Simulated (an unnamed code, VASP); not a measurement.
# Cr2CuSe4 in two plane-wave programs, part 2 of 2

Wanted: the spread between two codes on one cell, functional and k mesh. The cell is taken from a series of runs on this material, whose earlier steps may have relaxed, scaled, displaced or heated it; both programs get it as it stands.

VASP 6.6.1 and the unnamed code.

So far: The starting structure; the unnamed code: single point, PBEsol.

### 3. VASP: single point, PBEsol

Level of this step: PBEsol, spin-polarised from a ferromagnetic start; plane waves and PAW (Se, Cu, Cr_pv) (VASP).

The same cell, functional, mesh and smearing now go to VASP, with its own data sets.

Lines of VASP's logs that name or quote its potential files are left out.

The input, INCAR:

```
SYSTEM = Cr2CuSe4
PREC = Accurate
ENCUT = 520
EDIFF = 1E-06
NELM = 200
ISMEAR = -1
SIGMA = 0.1
LREAL = .FALSE.
ALGO = Normal
GGA = PS
NBANDS = 86
ISPIN = 2
MAGMOM = -0.11 -0.11 -0.11 -0.11 -0.11 -0.11 -0.11 -0.11 -0.1 -0.1 2.65 2.65 2.65 2.65
LASPH = .TRUE.
LMAXMIX = 4
LORBIT = 11
LWAVE = .FALSE.
LCHARG = .FALSE.
ISIF = 2
GGA_COMPAT = .FALSE.
KPAR = 4
```

The input, POSCAR:

```
Cr2CuSe4
1.0
    0.0000000000      5.1685000000      5.1685000000
    5.1685000000      0.0000000000      5.1685000000
    5.1685000000      5.1685000000      0.0000000000
Se Cu Cr
8 2 4
Direct
    0.8676100000      0.8676100000      0.3971700000
    0.3823900000      0.8528300000      0.3823900000
    0.8676100000      0.8676100000      0.8676100000
    0.8528300000      0.3823900000      0.3823900000
    0.8676100000      0.3971700000      0.8676100000
    0.3823900000      0.3823900000      0.8528300000
    0.3971700000      0.8676100000      0.8676100000
    0.3823900000      0.3823900000      0.3823900000
    0.0000000000      0.0000000000      0.0000000000
    0.2500000000      0.2500000000      0.2500000000
    0.6250000000      0.1250000000      0.6250000000
    0.6250000000      0.6250000000      0.1250000000
    0.1250000000      0.6250000000      0.6250000000
    0.6250000000      0.6250000000      0.6250000000
```

The input, KPOINTS:

```
Automatic mesh
0
Gamma
4 4 4
0 0 0
```

The projector-augmented-wave data sets are Se, Cu and Cr_pv (PBE family, release 64).

On the command line:

```sh
$ mpirun -np 4 vasp_std
```

Numbers of over 12 decimals in the logs are rounded to 6 here.

The log of the run:

```text
[banner, memory and clock lines left out]
running    4 mpi-ranks, on    1 nodes
 distrk:  each k-point on    1 cores,    4 groups
 distr:  one band on    1 cores,    1 groups

 POSCAR found type information on POSCAR SeCuCr
 POSCAR found :  3 types and      14 ions
|                                                                             |
|               ----> ADVICE to this user running VASP <----                  |
|                                                                             |
|     You enforced a specific xc type in the INCAR file but a different       |
|     [... a line on the potential file left out ...]
|     I HOPE YOU KNOW WHAT YOU ARE DOING!                                     |
|                                                                             |

 LDA part: xc-table for (Slater+PW92), standard interpolation
 POSCAR, INCAR and KPOINTS ok, starting setup
 FFT: planning ... GRIDC
 FFT: planning ... GRID_SOFT
 FFT: planning ... GRID
 WAVECAR not read
 entering main loop
       N       E                     dE             d eps       ncg     rms          rms(c)
DAV:   1     0.131041752459E+04    0.13104E+04   -0.53981E+04  2864   0.144E+03
DAV:   2     0.920374549300E+02   -0.12184E+04   -0.11532E+04  2768   0.412E+02
DAV:   3    -0.799292047776E+02   -0.17197E+03   -0.14910E+03  3044   0.151E+02
DAV:   4    -0.954628735977E+02   -0.15534E+02   -0.15023E+02  3880   0.480E+01
DAV:   5    -0.960371384699E+02   -0.57426E+00   -0.57260E+00  3592   0.962E+00    0.293E+01
DAV:   6    -0.998047365495E+02   -0.37676E+01   -0.98429E+01  3754   0.877E+01    0.392E+01
DAV:   7    -0.882543254937E+02    0.11550E+02   -0.49877E+01  3328   0.566E+01    0.145E+01
DAV:   8    -0.865572760182E+02    0.16970E+01   -0.85100E+00  4058   0.475E+01    0.706E+00
DAV:   9    -0.866522876452E+02   -0.95012E-01   -0.22430E+00  4064   0.107E+01    0.281E+00
DAV:  10    -0.866791826779E+02   -0.26895E-01   -0.21015E-01  4250   0.283E+00    0.142E+00
DAV:  11    -0.866753021009E+02    0.38806E-02   -0.49482E-02  3920   0.148E+00    0.721E-01
DAV:  12    -0.866768313142E+02   -0.15292E-02   -0.61233E-03  4298   0.721E-01    0.266E-01
DAV:  13    -0.866770946316E+02   -0.26332E-03   -0.14378E-03  4298   0.374E-01    0.107E-01
DAV:  14    -0.866771282805E+02   -0.33649E-04   -0.21777E-04  4256   0.801E-02    0.646E-02
DAV:  15    -0.866771506369E+02   -0.22356E-04   -0.11273E-04  3888   0.728E-02    0.204E-02
DAV:  16    -0.866771518439E+02   -0.12070E-05   -0.15966E-05  3816   0.626E-02    0.927E-03
DAV:  17    -0.866771528133E+02   -0.96944E-06   -0.28692E-06  2482   0.670E-03
   1 F= -.86677153E+02 E0= -.86598145E+02  d E =-.158015E+00  mag=    10.4301
```

Hardware: 4 MPI ranks of Intel Xeon Platinum 8375C at 2.90GHz (Ice Lake), shared host.

Parts of OUTCAR (step 3):

```text
ion  position               nearest neighbor table
   1  0.868  0.868  0.397-   9 2.37  14 2.51  13 2.51  11 2.51
   2  0.382  0.853  0.382-  10 2.37  14 2.51  13 2.51  12 2.51
   3  0.868  0.868  0.868-   9 2.37  11 2.51  12 2.51  13 2.51
   4  0.853  0.382  0.382-  10 2.37  14 2.51  12 2.51  11 2.51
   5  0.868  0.397  0.868-   9 2.37  14 2.51  13 2.51  12 2.51
   6  0.382  0.382  0.853-  10 2.37  14 2.51  13 2.51  11 2.51
   7  0.397  0.868  0.868-   9 2.37  14 2.51  12 2.51  11 2.51
   8  0.382  0.382  0.382-  10 2.37  11 2.51  12 2.51  13 2.51
   9  0.000  0.000  0.000-   1 2.37   3 2.37   5 2.37   7 2.37
  10  0.250  0.250  0.250-   2 2.37   4 2.37   6 2.37   8 2.37
  11  0.625  0.125  0.625-   3 2.51   8 2.51   4 2.51   6 2.51   7 2.51   1 2.51
  12  0.625  0.625  0.125-   3 2.51   8 2.51   4 2.51   5 2.51   7 2.51   2 2.51
  13  0.125  0.625  0.625-   3 2.51   8 2.51   1 2.51   5 2.51   6 2.51   2 2.51
  14  0.625  0.625  0.625-   1 2.51   2 2.51   4 2.51   5 2.51   6 2.51   7 2.51

  LATTYP: Found a face centered cubic cell.
 ALAT       =    10.3370000000

 Subroutine GETGRP returns: Found 48 space group operations
 (whereof 24 operations were pure point group operations)

The static configuration has the point symmetry T_d .
 The point group associated with its full space group is O_h .

 Found      8 irreducible k-points:

   k-points           NKPTS =      8   k-points in BZ     NKDIM =      8   number of bands    NBANDS=     86

   dimension x,y,z NGX =    54 NGY =   54 NGZ =   54
   dimension x,y,z NGXF=   108 NGYF=  108 NGZF=  108

   ENCUT  =  520.0 eV  38.22 Ry    6.18 a.u.  13.59 13.59 13.59*2*pi/ulx,y,z

   NELECT =     118.0000    total number of electrons

 k-points in reciprocal lattice and weights: Automatic mesh
   0.00000000  0.00000000  0.00000000       0.016
   0.25000000  0.00000000  0.00000000       0.125
   0.50000000  0.00000000  0.00000000       0.062
   0.25000000  0.25000000  0.00000000       0.094
   0.50000000  0.25000000  0.00000000       0.375
  -0.25000000  0.25000000  0.00000000       0.188
   0.50000000  0.50000000  0.00000000       0.047
  -0.25000000  0.50000000  0.25000000       0.094

 average (electrostatic) potential at core
       1 -53.3949       2 -53.3949       3 -53.3949       4 -53.3949       5 -53.3949
       6 -53.3949       7 -53.3949       8 -53.3949       9 -66.0110      10 -66.0110
      11 -71.4291      12 -71.4291      13 -71.4291      14 -71.4291

 E-fermi :   4.6627

 spin component 1
 k-point     1 :       0.0000    0.0000    0.0000
  band No.  band energies     occupation
    ...
     59       3.7543      0.99989
     60       3.7543      0.99989
     61       3.9140      0.99944
     62       3.9140      0.99944
     63       3.9140      0.99944
     64       5.1315      0.00912
     65       5.1315      0.00912
     66       5.1315      0.00912
     67       6.9742      0.00000
     68       6.9742      0.00000
    ...

 k-point     2 :       0.2500    0.0000    0.0000
  band No.  band energies     occupation
    ...
     60       3.8610      0.99967
     61       3.9643      0.99907
     62       3.9643      0.99907
     63       3.9817      0.99890
     64       4.5325      0.78619
     65       5.0370      0.02313
     66       5.0370      0.02313
     67       6.2410      0.00000
     68       6.4684      0.00000
     69       6.4684      0.00000
    ...

 k-point     3 :       0.5000    0.0000    0.0000
  band No.  band energies     occupation
    ...
     62       4.2947      0.97540
     63       4.3491      0.95835
     64       4.3491      0.95834
     65       4.6320      0.57606
     66       4.6321      0.57600
     67       5.8132      0.00001
     68       6.1494      0.00000
     69       6.1494      0.00000
     70       6.3904      0.00000
     71       6.3904      0.00000
    ...

 k-point     4 :       0.2500    0.2500    0.0000
  band No.  band energies     occupation
    ...
     60       3.8187      0.99978
     61       4.0832      0.99697
     62       4.0832      0.99697
     63       4.1298      0.99517
     64       4.2258      0.98749
     65       5.0548      0.01943
     66       5.0548      0.01943
     67       5.9440      0.00000
     68       6.2163      0.00000
     69       6.2163      0.00000
    ...

 k-point     5 :       0.5000    0.2500    0.0000
  band No.  band energies     occupation
    ...
     60       3.8936      0.99954
     61       4.1386      0.99473
     62       4.2394      0.98569
     63       4.3221      0.96788
     64       4.3738      0.94729
     65       4.8206      0.17098
     66       4.8269      0.16222
     67       5.6921      0.00003
     68       5.8765      0.00001
     69       5.8794      0.00001
    ...

 k-point     6 :      -0.2500    0.2500    0.0000
  band No.  band energies     occupation
    ...
     60       4.0958      0.99656
     61       4.1191      0.99566
     62       4.1497      0.99412
     63       4.1563      0.99372
     64       4.2709      0.98051
     65       4.6677      0.48755
     66       5.0031      0.03217
     67       5.9562      0.00000
     68       6.1618      0.00000
     69       6.2183      0.00000
    ...

  Total       -4.6146074     -4.6146074     -4.6146074      0.0000000      0.0000000     -0.0000000
  in kB      -26.7745257    -26.7745257    -26.7745257      0.0000000      0.0000000     -0.0000000
  external PRESSURE =     -26.7745257 kB  Pullay stress =       0.0000000 kB

  energy-cutoff  :      520.00
  volume of cell :      276.14
      direct lattice vectors                 reciprocal lattice vectors
     0.000000000  5.168500000  5.168500000    -0.096739866  0.096739866  0.096739866
     5.168500000  0.000000000  5.168500000     0.096739866 -0.096739866  0.096739866
     5.168500000  5.168500000  0.000000000     0.096739866  0.096739866 -0.096739866

 POSITION                                       TOTAL-FORCE (eV/Angst)
 -----------------------------------------------------------------------------------
      6.53702      6.53702      8.96848         0.063666      0.063666     -0.063666
      6.38423      3.95277      6.38423        -0.063666      0.063666     -0.063666
      8.96848      8.96848      8.96848        -0.063666     -0.063666     -0.063666
      3.95277      6.38423      6.38423         0.063666     -0.063666     -0.063666
      6.53702      8.96848      6.53702         0.063666     -0.063666      0.063666
      6.38423      6.38423      3.95277        -0.063666     -0.063666      0.063666
      8.96848      6.53702      6.53702        -0.063666      0.063666      0.063666
      3.95277      3.95277      3.95277         0.063666      0.063666      0.063666
      0.00000      0.00000      0.00000        -0.000000     -0.000000     -0.000000
      2.58425      2.58425      2.58425        -0.000000     -0.000000     -0.000000
      3.87638      6.46063      3.87638        -0.000000     -0.000000     -0.000000
      3.87638      3.87638      6.46063        -0.000000     -0.000000     -0.000000
      6.46063      3.87638      3.87638        -0.000000     -0.000000     -0.000000
      6.46063      6.46063      6.46063        -0.000000     -0.000000     -0.000000
 -----------------------------------------------------------------------------------
    total drift:                               -0.000000      0.000000      0.000000

  FREE ENERGIE OF THE ION-ELECTRON SYSTEM (eV)
  ---------------------------------------------------
  free  energy   TOTEN  =       -86.6771528133 eV

  energy  without entropy=      -86.5191373313  energy(sigma->0) =      -86.59814507

 total charge
# of ion       s       p       d       tot
------------------------------------------
    1        1.451   2.362   0.049   3.861
    2        1.451   2.362   0.049   3.861
    3        1.451   2.362   0.049   3.861
    4        1.451   2.362   0.049   3.861
    5        1.451   2.362   0.049   3.861
    6        1.451   2.362   0.049   3.861
    7        1.451   2.362   0.049   3.861
    8        1.451   2.362   0.049   3.861
    9        0.403   0.374   9.208   9.985
   10        0.403   0.374   9.208   9.985
   11        0.285   6.265   4.105  10.656
   12        0.285   6.265   4.105  10.656
   13        0.285   6.265   4.105  10.656
   14        0.285   6.265   4.105  10.656
--------------------------------------------------
tot         13.554  44.706  35.226  93.486

 magnetization (x)
# of ion       s       p       d       tot
------------------------------------------
    1       -0.005  -0.143   0.011  -0.137
    2       -0.005  -0.143   0.011  -0.137
    3       -0.005  -0.143   0.011  -0.137
    4       -0.005  -0.143   0.011  -0.137
    5       -0.005  -0.143   0.011  -0.137
    6       -0.005  -0.143   0.011  -0.137
    7       -0.005  -0.143   0.011  -0.137
    8       -0.005  -0.143   0.011  -0.137
    9        0.009   0.006  -0.108  -0.093
   10        0.009   0.006  -0.108  -0.093
   11        0.038   0.029   2.733   2.800
   12        0.038   0.029   2.733   2.800
   13        0.038   0.029   2.733   2.800
   14        0.038   0.029   2.733   2.800
--------------------------------------------------
tot          0.130  -1.014  10.800   9.917

[... 6 further parts left out ...]
```

The magnetic state follows from one typed start and may not be the lowest.

### 4. Side by side

Known differences besides the potentials themselves: VASP starts from the moments at which the unnamed code ended; the data sets hold 222 valence electrons in the unnamed code (on its PAW soft_1 files) and 118 in VASP; the cutoff is 420 eV in the unnamed code and 520 eV in VASP; the unnamed code makes its cores anew for this functional, VASP keeps those of its PBE data sets; site moments are counted in spheres of each program's own size. Total energies have different zeros and are not compared.

Compared:

| quantity | unnamed code | VASP | difference |
| --- | --- | --- | --- |
| total moment (μB) | 10.42 | 10.43 | -0.01 |
| moment on Cr13 (μB) | 2.65 | 2.80 | -0.15 |
| moment on Cr14 (μB) | 2.65 | 2.80 | -0.15 |
| moment on Cr11 (μB) | 2.65 | 2.80 | -0.15 |
| moment on Cr12 (μB) | 2.65 | 2.80 | -0.15 |
| moment on Se1 (μB) | -0.11 | -0.14 | +0.02 |
| moment on Se2 (μB) | -0.11 | -0.14 | +0.02 |
| moment on Se3 (μB) | -0.11 | -0.14 | +0.02 |
| moment on Se4 (μB) | -0.11 | -0.14 | +0.02 |

### 5. Outcome

| Item | Value |
| --- | --- |
| difference in total moment (single point, PBEsol) | -0.0069 μB |

What this shows: The difference in total moment is -0.0069 μB (single point, PBEsol). The data sets hold unlike numbers of valence electrons (222 in the unnamed code and 118 in VASP), so part of the differences may come from the potentials. Such differences can come from data sets, numerical settings and the points named under the comparisons, not from the functional's error against experiment.

[Lines on the potential files, build, host, timing and source positions are cut from VASP's logs without a mark.]

[Logs are printed without paths, hosts, clocks, repeated set-up lines and the standing remarks that a program may print on its own settings, such as how far it seeks lower states.]

[Hosts, paths, dates, database ids (printed as entryN), source tags and the programs' standing remarks are cut or masked in the printed files.]

[VASP runs that did not converge can be left out without a line of their own.]
